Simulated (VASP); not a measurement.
# A VASP study of PbS (Galena) (r2SCAN + rVV10): structure first, properties next, part 4 of 6

How well does r2SCAN + rVV10 reproduce what experiment finds for PbS (Galena)? The cell is relaxed first, and properties follow on it. The start is a cell from a database of measured crystal structures.

VASP 6.6.1; r2SCAN with rVV10; plane waves and PAW (Pb_d, S).

So far, gap on the k-mesh (eV): step 2 (full relaxation (r2SCAN + rVV10)) 1.12; step 5 (total and projected DOS (r2SCAN + rVV10)) 0.599.

The database entry behind the starting cell differs from later determinations by our own check (about 0.1 % short), so it need not match the best structure at ambient conditions.

## (6) Volume scan with r2SCAN + rVV10

An equation of state needs energies on both sides of the minimum, all on one mesh and cutoff.

File INCAR:

```
SYSTEM = PbS
PREC = Accurate
ENCUT = 400
EDIFF = 1E-06
NELM = 100
ISMEAR = 0
SIGMA = 0.05
LREAL = .FALSE.
ALGO = Normal
METAGGA = R2SCAN
LUSE_VDW = .TRUE.
IVDW_NL = 2
BPARAM = 11.95
CPARAM = 0.0093
LASPH = .TRUE.
NBANDS = 16
LORBIT = 11
LWAVE = .FALSE.
LCHARG = .FALSE.
KPAR = 2
ISIF = 2
```

File POSCAR:

```
PbS
1.0
    0.0000000000      2.9112681862      2.9112681862
    2.9112681862      0.0000000000      2.9112681862
    2.9112681862      2.9112681862      0.0000000000
Pb S
1 1
Direct
    0.0000000000      0.0000000000      0.0000000000
    0.5000000000      0.5000000000      0.5000000000
```

File KPOINTS:

```
Automatic mesh
0
Gamma
7 7 7
0 0 0
```

PAW data sets: Pb_d and S (PBE family, release 64).

The run is started by

```bash
> mpirun -np 2 vasp_std
```

The program printed:

```text
[... set-up lines as in an earlier step ...]
 entering main loop
       N       E                     dE             d eps       ncg     rms          rms(c)
Total rVV10 correction in eV:      0.4579313    21.8498792
Total rVV10 correction in eV:      0.4579313    21.8498792
DAV:   1     0.901496213449E+02    0.90150E+02   -0.85372E+03   640   0.111E+03
DAV:   2    -0.604124114471E+02   -0.15056E+03   -0.14596E+03   752   0.313E+02
DAV:   3    -0.698985077584E+02   -0.94861E+01   -0.94635E+01   792   0.846E+01
DAV:   4    -0.700923274669E+02   -0.19382E+00   -0.19377E+00   832   0.143E+01
DAV:   5    -0.701012212011E+02   -0.88937E-02   -0.88932E-02   904   0.263E+00    0.528E+00
Total rVV10 correction in eV:      0.4682516    21.8498799
Total rVV10 correction in eV:      0.4682516    21.8498799
DAV:   6    -0.650678391427E+02    0.50334E+01   -0.21293E+00   800   0.269E+01    0.400E+00
Total rVV10 correction in eV:      0.4772980    21.8498799
Total rVV10 correction in eV:      0.4772980    21.8498799
DAV:   7    -0.650541405918E+02    0.13699E-01   -0.27734E-01   800   0.453E+00    0.251E+00
Total rVV10 correction in eV:      0.4809446    21.8498799
Total rVV10 correction in eV:      0.4809446    21.8498799
DAV:   8    -0.650636178595E+02   -0.94773E-02   -0.15618E-02   872   0.178E+00    0.955E-01
Total rVV10 correction in eV:      0.4842543    21.8498799
Total rVV10 correction in eV:      0.4842543    21.8498799
DAV:   9    -0.650661629996E+02   -0.25451E-02   -0.42874E-03   752   0.779E-01    0.202E-01
Total rVV10 correction in eV:      0.4837857    21.8498799
Total rVV10 correction in eV:      0.4837857    21.8498799
DAV:  10    -0.650661097871E+02    0.53213E-04   -0.71821E-04   880   0.473E-01    0.835E-02
Total rVV10 correction in eV:      0.4843091    21.8498799
Total rVV10 correction in eV:      0.4843091    21.8498799
DAV:  11    -0.650662041740E+02   -0.94387E-04   -0.16135E-04   776   0.110E-01    0.272E-02
Total rVV10 correction in eV:      0.4844215    21.8498799
Total rVV10 correction in eV:      0.4844215    21.8498799
DAV:  12    -0.650661897660E+02    0.14408E-04   -0.45203E-05   824   0.109E-01    0.120E-02
Total rVV10 correction in eV:      0.4844540    21.8498799
Total rVV10 correction in eV:      0.4844540    21.8498799
DAV:  13    -0.650661900843E+02   -0.31834E-06   -0.54013E-06   848   0.223E-02
Total rVV10 correction in eV:      0.4844428    21.8498799
Total rVV10 correction in eV:      0.4844428    21.8498799
Total rVV10 correction in eV:      0.4844479    21.8498799
Total rVV10 correction in eV:      0.4844479    21.8498799
   1 F= -.65066190E+02 E0= -.65066190E+02  d E =-.922776E-15
```

Wall time 57 s (2 MPI ranks of AMD EPYC 7R43, shared host); peak memory 0.44 GiB.

From OUTCAR (step 6):

```text
   ENCUT  =  400.0 eV  29.40 Ry    5.42 a.u.   6.71  6.71  6.71*2*pi/ulx,y,z

   NELECT =      20.0000    total number of electrons

 E-fermi :   6.5160

 k-point     1 :       0.0000    0.0000    0.0000
  band No.  band energies     occupation
    ...
      6      -8.3151      2.00000
      7       0.4716      2.00000
      8       3.8133      2.00000
      9       3.8133      2.00000
     10       3.8133      2.00000
     11      12.1739      0.00000
     12      12.1739      0.00000
     13      12.1739      0.00000
     14      13.3973      0.00000
     15      13.3973      0.00000
    ...

  Total        1.3084996      1.3084996      1.3084996     -0.0000000      0.0000000      0.0000000
  in kB       42.4822528     42.4822528     42.4822528     -0.0000000      0.0000000      0.0000000
  external PRESSURE =      42.4822528 kB  Pullay stress =       0.0000000 kB

 POSITION                                       TOTAL-FORCE (eV/Angst)
 -----------------------------------------------------------------------------------
      0.00000      0.00000      0.00000         0.000000     -0.000000      0.000000
      2.91127      2.91127      2.91127        -0.000000      0.000000     -0.000000
 -----------------------------------------------------------------------------------
    total drift:                                0.000000      0.000000      0.000000

  FREE ENERGIE OF THE ION-ELECTRON SYSTEM (eV)
  ---------------------------------------------------
  free  energy   TOTEN  =       -65.0661900843 eV

  energy  without entropy=      -65.0661900843  energy(sigma->0) =      -65.06619008

[... 4 parts as in an earlier step ...]

[... 12 further parts left out ...]
```

The scan keeps the cell's shape and the fractional positions fixed.

This step gave:

```yaml
bands: 16
irreducible_k_points: 20
free_energy_toten: -65.0662 eV
fermi_energy: 6.516 eV
pressure: 4.248 GPa
valence_top_at_k: 0.4286, 0, 0
conduction_bottom_at_k: 0.4286, 0, 0
least_direct_gap_at_k: 0.4286, 0, 0
gap_on_the_k_mesh: 0.9986 eV
least_direct_gap_on_the_k_mesh: 0.9986 eV
```

The pressure here is 4.25 GPa.

## (7) Volume scan with r2SCAN + rVV10 (run 2)

INCAR is that of step 6.

File POSCAR:

```
PbS
1.0
    0.0000000000      2.9317707503      2.9317707503
    2.9317707503      0.0000000000      2.9317707503
    2.9317707503      2.9317707503      0.0000000000
Pb S
1 1
Direct
    0.0000000000      0.0000000000      0.0000000000
    0.5000000000      0.5000000000      0.5000000000
```

KPOINTS is that of step 6.

The run is started by

```bash
> mpirun -np 2 vasp_std
```

The program printed:

```text
[... set-up lines as in an earlier step ...]
 entering main loop
       N       E                     dE             d eps       ncg     rms          rms(c)
Total rVV10 correction in eV:      0.4640883    21.8498791
Total rVV10 correction in eV:      0.4640883    21.8498791
DAV:   1     0.842616116533E+02    0.84262E+02   -0.86415E+03   648   0.113E+03
DAV:   2    -0.608439739745E+02   -0.14511E+03   -0.14091E+03   728   0.305E+02
DAV:   3    -0.699377877766E+02   -0.90938E+01   -0.90709E+01   840   0.826E+01
DAV:   4    -0.701308865898E+02   -0.19310E+00   -0.19305E+00   832   0.141E+01
DAV:   5    -0.701399047707E+02   -0.90182E-02   -0.90180E-02   936   0.260E+00    0.505E+00
Total rVV10 correction in eV:      0.4745166    21.8498797
Total rVV10 correction in eV:      0.4745166    21.8498797
DAV:   6    -0.650883389636E+02    0.50516E+01   -0.21714E+00   784   0.268E+01    0.391E+00
Total rVV10 correction in eV:      0.4833497    21.8498797
Total rVV10 correction in eV:      0.4833497    21.8498797
DAV:   7    -0.650762583565E+02    0.12081E-01   -0.27896E-01   800   0.451E+00    0.245E+00
Total rVV10 correction in eV:      0.4868850    21.8498797
Total rVV10 correction in eV:      0.4868850    21.8498797
DAV:   8    -0.650865637498E+02   -0.10305E-01   -0.16262E-02   880   0.181E+00    0.920E-01
Total rVV10 correction in eV:      0.4902757    21.8498797
Total rVV10 correction in eV:      0.4902757    21.8498797
DAV:   9    -0.650893197999E+02   -0.27561E-02   -0.49086E-03   728   0.816E-01    0.208E-01
Total rVV10 correction in eV:      0.4898078    21.8498797
Total rVV10 correction in eV:      0.4898078    21.8498797
DAV:  10    -0.650892753057E+02    0.44494E-04   -0.76767E-04   896   0.481E-01    0.850E-02
Total rVV10 correction in eV:      0.4903279    21.8498797
Total rVV10 correction in eV:      0.4903279    21.8498797
DAV:  11    -0.650893834864E+02   -0.10818E-03   -0.18679E-04   768   0.113E-01    0.351E-02
Total rVV10 correction in eV:      0.4904821    21.8498797
Total rVV10 correction in eV:      0.4904821    21.8498797
DAV:  12    -0.650893641341E+02    0.19352E-04   -0.82841E-05   816   0.149E-01    0.157E-02
Total rVV10 correction in eV:      0.4905074    21.8498797
Total rVV10 correction in eV:      0.4905074    21.8498797
DAV:  13    -0.650893653560E+02   -0.12218E-05   -0.43622E-06   824   0.166E-02    0.359E-03
Total rVV10 correction in eV:      0.4904858    21.8498797
Total rVV10 correction in eV:      0.4904858    21.8498797
DAV:  14    -0.650893645864E+02    0.76960E-06   -0.14000E-06   464   0.178E-02
Total rVV10 correction in eV:      0.4904870    21.8498797
Total rVV10 correction in eV:      0.4904870    21.8498797
Total rVV10 correction in eV:      0.4904862    21.8498797
Total rVV10 correction in eV:      0.4904862    21.8498797
   1 F= -.65089365E+02 E0= -.65089365E+02  d E =-.716997E-19
```

Wall time 61 s (2 MPI ranks); peak memory 0.44 GiB; 2 min of CPU time.

Parts of OUTCAR (step 7):

```text
   ENCUT  =  400.0 eV  29.40 Ry    5.42 a.u.   6.76  6.76  6.76*2*pi/ulx,y,z

   NELECT =      20.0000    total number of electrons

 E-fermi :   6.2550

 k-point     1 :       0.0000    0.0000    0.0000
  band No.  band energies     occupation
    ...
      6      -8.3995      2.00000
      7       0.1315      2.00000
      8       3.6351      2.00000
      9       3.6351      2.00000
     10       3.6351      2.00000
     11      11.8147      0.00000
     12      11.8148      0.00000
     13      11.8148      0.00000
     14      13.1608      0.00000
     15      13.1608      0.00000
    ...

  Total        0.8471722      0.8471722      0.8471722      0.0000000      0.0000000     -0.0000000
  in kB       26.9316055     26.9316055     26.9316055      0.0000000      0.0000000     -0.0000000
  external PRESSURE =      26.9316055 kB  Pullay stress =       0.0000000 kB

 POSITION                                       TOTAL-FORCE (eV/Angst)
 -----------------------------------------------------------------------------------
      0.00000      0.00000      0.00000        -0.000000      0.000000     -0.000000
      2.93177      2.93177      2.93177         0.000000     -0.000000      0.000000
 -----------------------------------------------------------------------------------
    total drift:                                0.000000      0.000000      0.000000

  FREE ENERGIE OF THE ION-ELECTRON SYSTEM (eV)
  ---------------------------------------------------
  free  energy   TOTEN  =       -65.0893645864 eV

  energy  without entropy=      -65.0893645864  energy(sigma->0) =      -65.08936459

[... 4 parts as in an earlier step ...]

[... 12 further parts left out ...]
```

Numbers from this step:

```
SCF cycles                     : 14
free energy (TOTEN)            : -65.0894 eV
Fermi energy                   : 6.255 eV
pressure                       : 2.693 GPa
gap on the k-mesh              : 1.037 eV
least direct gap on the k-mesh : 1.037 eV
```

The pressure falls from 4.25 to 2.69 GPa.

The run ends at a pressure of 2.69 GPa.

## (8) Volume scan with r2SCAN + rVV10 (run 3)

INCAR is that of step 7.

File POSCAR:

```
PbS
1.0
    0.0000000000      2.9519904979      2.9519904979
    2.9519904979      0.0000000000      2.9519904979
    2.9519904979      2.9519904979      0.0000000000
Pb S
1 1
Direct
    0.0000000000      0.0000000000      0.0000000000
    0.5000000000      0.5000000000      0.5000000000
```

KPOINTS is that of step 7.

The run is started by

```bash
> mpirun -np 2 vasp_std
```

The program printed:

```text
[... set-up lines as in an earlier step ...]
 entering main loop
       N       E                     dE             d eps       ncg     rms          rms(c)
Total rVV10 correction in eV:      0.4701188    21.8498792
Total rVV10 correction in eV:      0.4701188    21.8498792
DAV:   1     0.844122340963E+02    0.84412E+02   -0.86716E+03   648   0.112E+03
DAV:   2    -0.609236173241E+02   -0.14534E+03   -0.14102E+03   752   0.303E+02
DAV:   3    -0.699611649612E+02   -0.90375E+01   -0.90111E+01   832   0.810E+01
DAV:   4    -0.701625587598E+02   -0.20139E+00   -0.20135E+00   856   0.144E+01
DAV:   5    -0.701693399030E+02   -0.67811E-02   -0.67810E-02   896   0.214E+00    0.484E+00
Total rVV10 correction in eV:      0.4806499    21.8498789
Total rVV10 correction in eV:      0.4806499    21.8498789
DAV:   6    -0.650988201085E+02    0.50705E+01   -0.22128E+00   768   0.267E+01    0.380E+00
Total rVV10 correction in eV:      0.4892762    21.8498789
Total rVV10 correction in eV:      0.4892762    21.8498789
DAV:   7    -0.650886707737E+02    0.10149E-01   -0.28504E-01   832   0.451E+00    0.240E+00
[...]
Total rVV10 correction in eV:      0.4961814    21.8498789
Total rVV10 correction in eV:      0.4961814    21.8498789
DAV:  11    -0.651028005937E+02   -0.12547E-03   -0.21997E-04   784   0.117E-01    0.419E-02
Total rVV10 correction in eV:      0.4963604    21.8498789
Total rVV10 correction in eV:      0.4963604    21.8498789
DAV:  12    -0.651027771258E+02    0.23468E-04   -0.10345E-04   792   0.166E-01    0.182E-02
Total rVV10 correction in eV:      0.4963847    21.8498789
Total rVV10 correction in eV:      0.4963847    21.8498789
DAV:  13    -0.651027786475E+02   -0.15217E-05   -0.46425E-06   816   0.167E-02    0.413E-03
Total rVV10 correction in eV:      0.4963576    21.8498789
Total rVV10 correction in eV:      0.4963576    21.8498789
DAV:  14    -0.651027776147E+02    0.10328E-05   -0.25448E-06   592   0.241E-02    0.879E-04
Total rVV10 correction in eV:      0.4963581    21.8498789
Total rVV10 correction in eV:      0.4963581    21.8498789
DAV:  15    -0.651027775884E+02    0.26381E-07   -0.83170E-08   472   0.357E-03
Total rVV10 correction in eV:      0.4963596    21.8498789
Total rVV10 correction in eV:      0.4963596    21.8498789
Total rVV10 correction in eV:      0.4963591    21.8498789
Total rVV10 correction in eV:      0.4963591    21.8498789
   1 F= -.65102778E+02 E0= -.65102778E+02  d E =-.101543E-12
```

Wall time 70 s (2 MPI ranks); peak memory 0.44 GiB.

OUTCAR, selected parts (step 8):

```text
  Total        0.4111249      0.4111249      0.4111249      0.0000000      0.0000000      0.0000000
  in kB       12.8029344     12.8029344     12.8029344      0.0000000      0.0000000      0.0000000
  external PRESSURE =      12.8029344 kB  Pullay stress =       0.0000000 kB

 POSITION                                       TOTAL-FORCE (eV/Angst)
 -----------------------------------------------------------------------------------
      0.00000      0.00000      0.00000         0.000000      0.000000     -0.000000
      2.95199      2.95199      2.95199         0.000000      0.000000      0.000000
 -----------------------------------------------------------------------------------
    total drift:                                0.000000      0.000000      0.000000

  FREE ENERGIE OF THE ION-ELECTRON SYSTEM (eV)
  ---------------------------------------------------
  free  energy   TOTEN  =       -65.1027775884 eV

  energy  without entropy=      -65.1027775884  energy(sigma->0) =      -65.10277759

[... 1 part as in an earlier step ...]

[... 2 further parts left out ...]
[key lines of the parts left out:]
E-fermi :   5.8986
```

The pressure falls from 2.69 to 1.28 GPa.

The run ends at a pressure of 1.28 GPa.

## (9) Volume scan with r2SCAN + rVV10 (run 4)

INCAR is that of step 8.

File POSCAR:

```
PbS
1.0
    0.0000000000      2.9719369847      2.9719369847
    2.9719369847      0.0000000000      2.9719369847
    2.9719369847      2.9719369847      0.0000000000
Pb S
1 1
Direct
    0.0000000000      0.0000000000      0.0000000000
    0.5000000000      0.5000000000      0.5000000000
```

KPOINTS is that of step 8.

The run is started by

```bash
> mpirun -np 2 vasp_std
```

The program printed:

```text
[... set-up lines as in an earlier step ...]
 entering main loop
       N       E                     dE             d eps       ncg     rms          rms(c)
Total rVV10 correction in eV:      0.4760267    21.8498791
Total rVV10 correction in eV:      0.4760267    21.8498791
DAV:   1     0.869691051575E+02    0.86969E+02   -0.86788E+03   648   0.110E+03
[... 4 cycles as in an earlier step ...]
Total rVV10 correction in eV:      0.4866507    21.8498784
Total rVV10 correction in eV:      0.4866507    21.8498784
[... 1 cycle as in an earlier step ...]
Total rVV10 correction in eV:      0.4950450    21.8498783
Total rVV10 correction in eV:      0.4950450    21.8498783
DAV:   7    -0.650920993662E+02    0.86748E-02   -0.28221E-01   808   0.448E+00    0.236E+00
Total rVV10 correction in eV:      0.4983692    21.8498784
Total rVV10 correction in eV:      0.4983692    21.8498784
DAV:   8    -0.651040786135E+02   -0.11979E-01   -0.17788E-02   840   0.185E+00    0.865E-01
Total rVV10 correction in eV:      0.5018184    21.8498784
Total rVV10 correction in eV:      0.5018184    21.8498784
[...]
Total rVV10 correction in eV:      0.5013818    21.8498784
Total rVV10 correction in eV:      0.5013818    21.8498784
[... 1 cycle as in an earlier step ...]
Total rVV10 correction in eV:      0.5018944    21.8498784
Total rVV10 correction in eV:      0.5018944    21.8498784
DAV:  11    -0.651073464836E+02   -0.13530E-03   -0.23875E-04   792   0.121E-01    0.451E-02
Total rVV10 correction in eV:      0.5020756    21.8498784
Total rVV10 correction in eV:      0.5020756    21.8498784
[... 1 cycle as in an earlier step ...]
Total rVV10 correction in eV:      0.5021011    21.8498784
Total rVV10 correction in eV:      0.5021011    21.8498784
[... 1 cycle as in an earlier step ...]
Total rVV10 correction in eV:      0.5020735    21.8498784
Total rVV10 correction in eV:      0.5020735    21.8498784
[... 1 cycle as in an earlier step ...]
Total rVV10 correction in eV:      0.5020733    21.8498784
Total rVV10 correction in eV:      0.5020733    21.8498784
DAV:  15    -0.651073222943E+02    0.17394E-07   -0.75238E-08   488   0.300E-03
Total rVV10 correction in eV:      0.5020744    21.8498784
Total rVV10 correction in eV:      0.5020744    21.8498784
Total rVV10 correction in eV:      0.5020742    21.8498784
Total rVV10 correction in eV:      0.5020742    21.8498784
   1 F= -.65107322E+02 E0= -.65107322E+02  d E =-.329981E-15
```

Elapsed: 67 s, on 2 MPI ranks; peak memory 0.45 GiB.

From OUTCAR (step 9):

```text
  Total        0.0027959      0.0027959      0.0027959      0.0000000      0.0000000      0.0000000
  in kB        0.0853270      0.0853270      0.0853270      0.0000000      0.0000000      0.0000000
  external PRESSURE =       0.0853270 kB  Pullay stress =       0.0000000 kB

 POSITION                                       TOTAL-FORCE (eV/Angst)
 -----------------------------------------------------------------------------------
      0.00000      0.00000      0.00000        -0.000000     -0.000000      0.000000
      2.97194      2.97194      2.97194         0.000000      0.000000     -0.000000
 -----------------------------------------------------------------------------------
    total drift:                                0.000000      0.000000      0.000000

[... 4 parts as in an earlier step ...]

[... 1 further part left out ...]
[key lines of the parts left out:]
E-fermi :   5.6478
```

The pressure falls from 1.28 to 0.01 GPa.

The run ends at a pressure of 0.01 GPa.

(Continued in part 5 of 6.)

[Lines on the potential files, build, host, timing and source positions are cut from VASP's logs without a mark.]

[Logs are printed without paths, hosts, clocks, repeated set-up lines and the standing remarks that a program may print on its own settings, such as how far it seeks lower states.]

[Hosts, paths, dates, database ids (printed as entryN), source tags and the programs' standing remarks are cut or masked in the printed files.]

[A measured line is paired with the nearest computed mode of its activity, which favours agreement.]

[In band tables of VASP the shares of atoms and orbitals are scaled to a sum of 1 inside the atoms' spheres.]
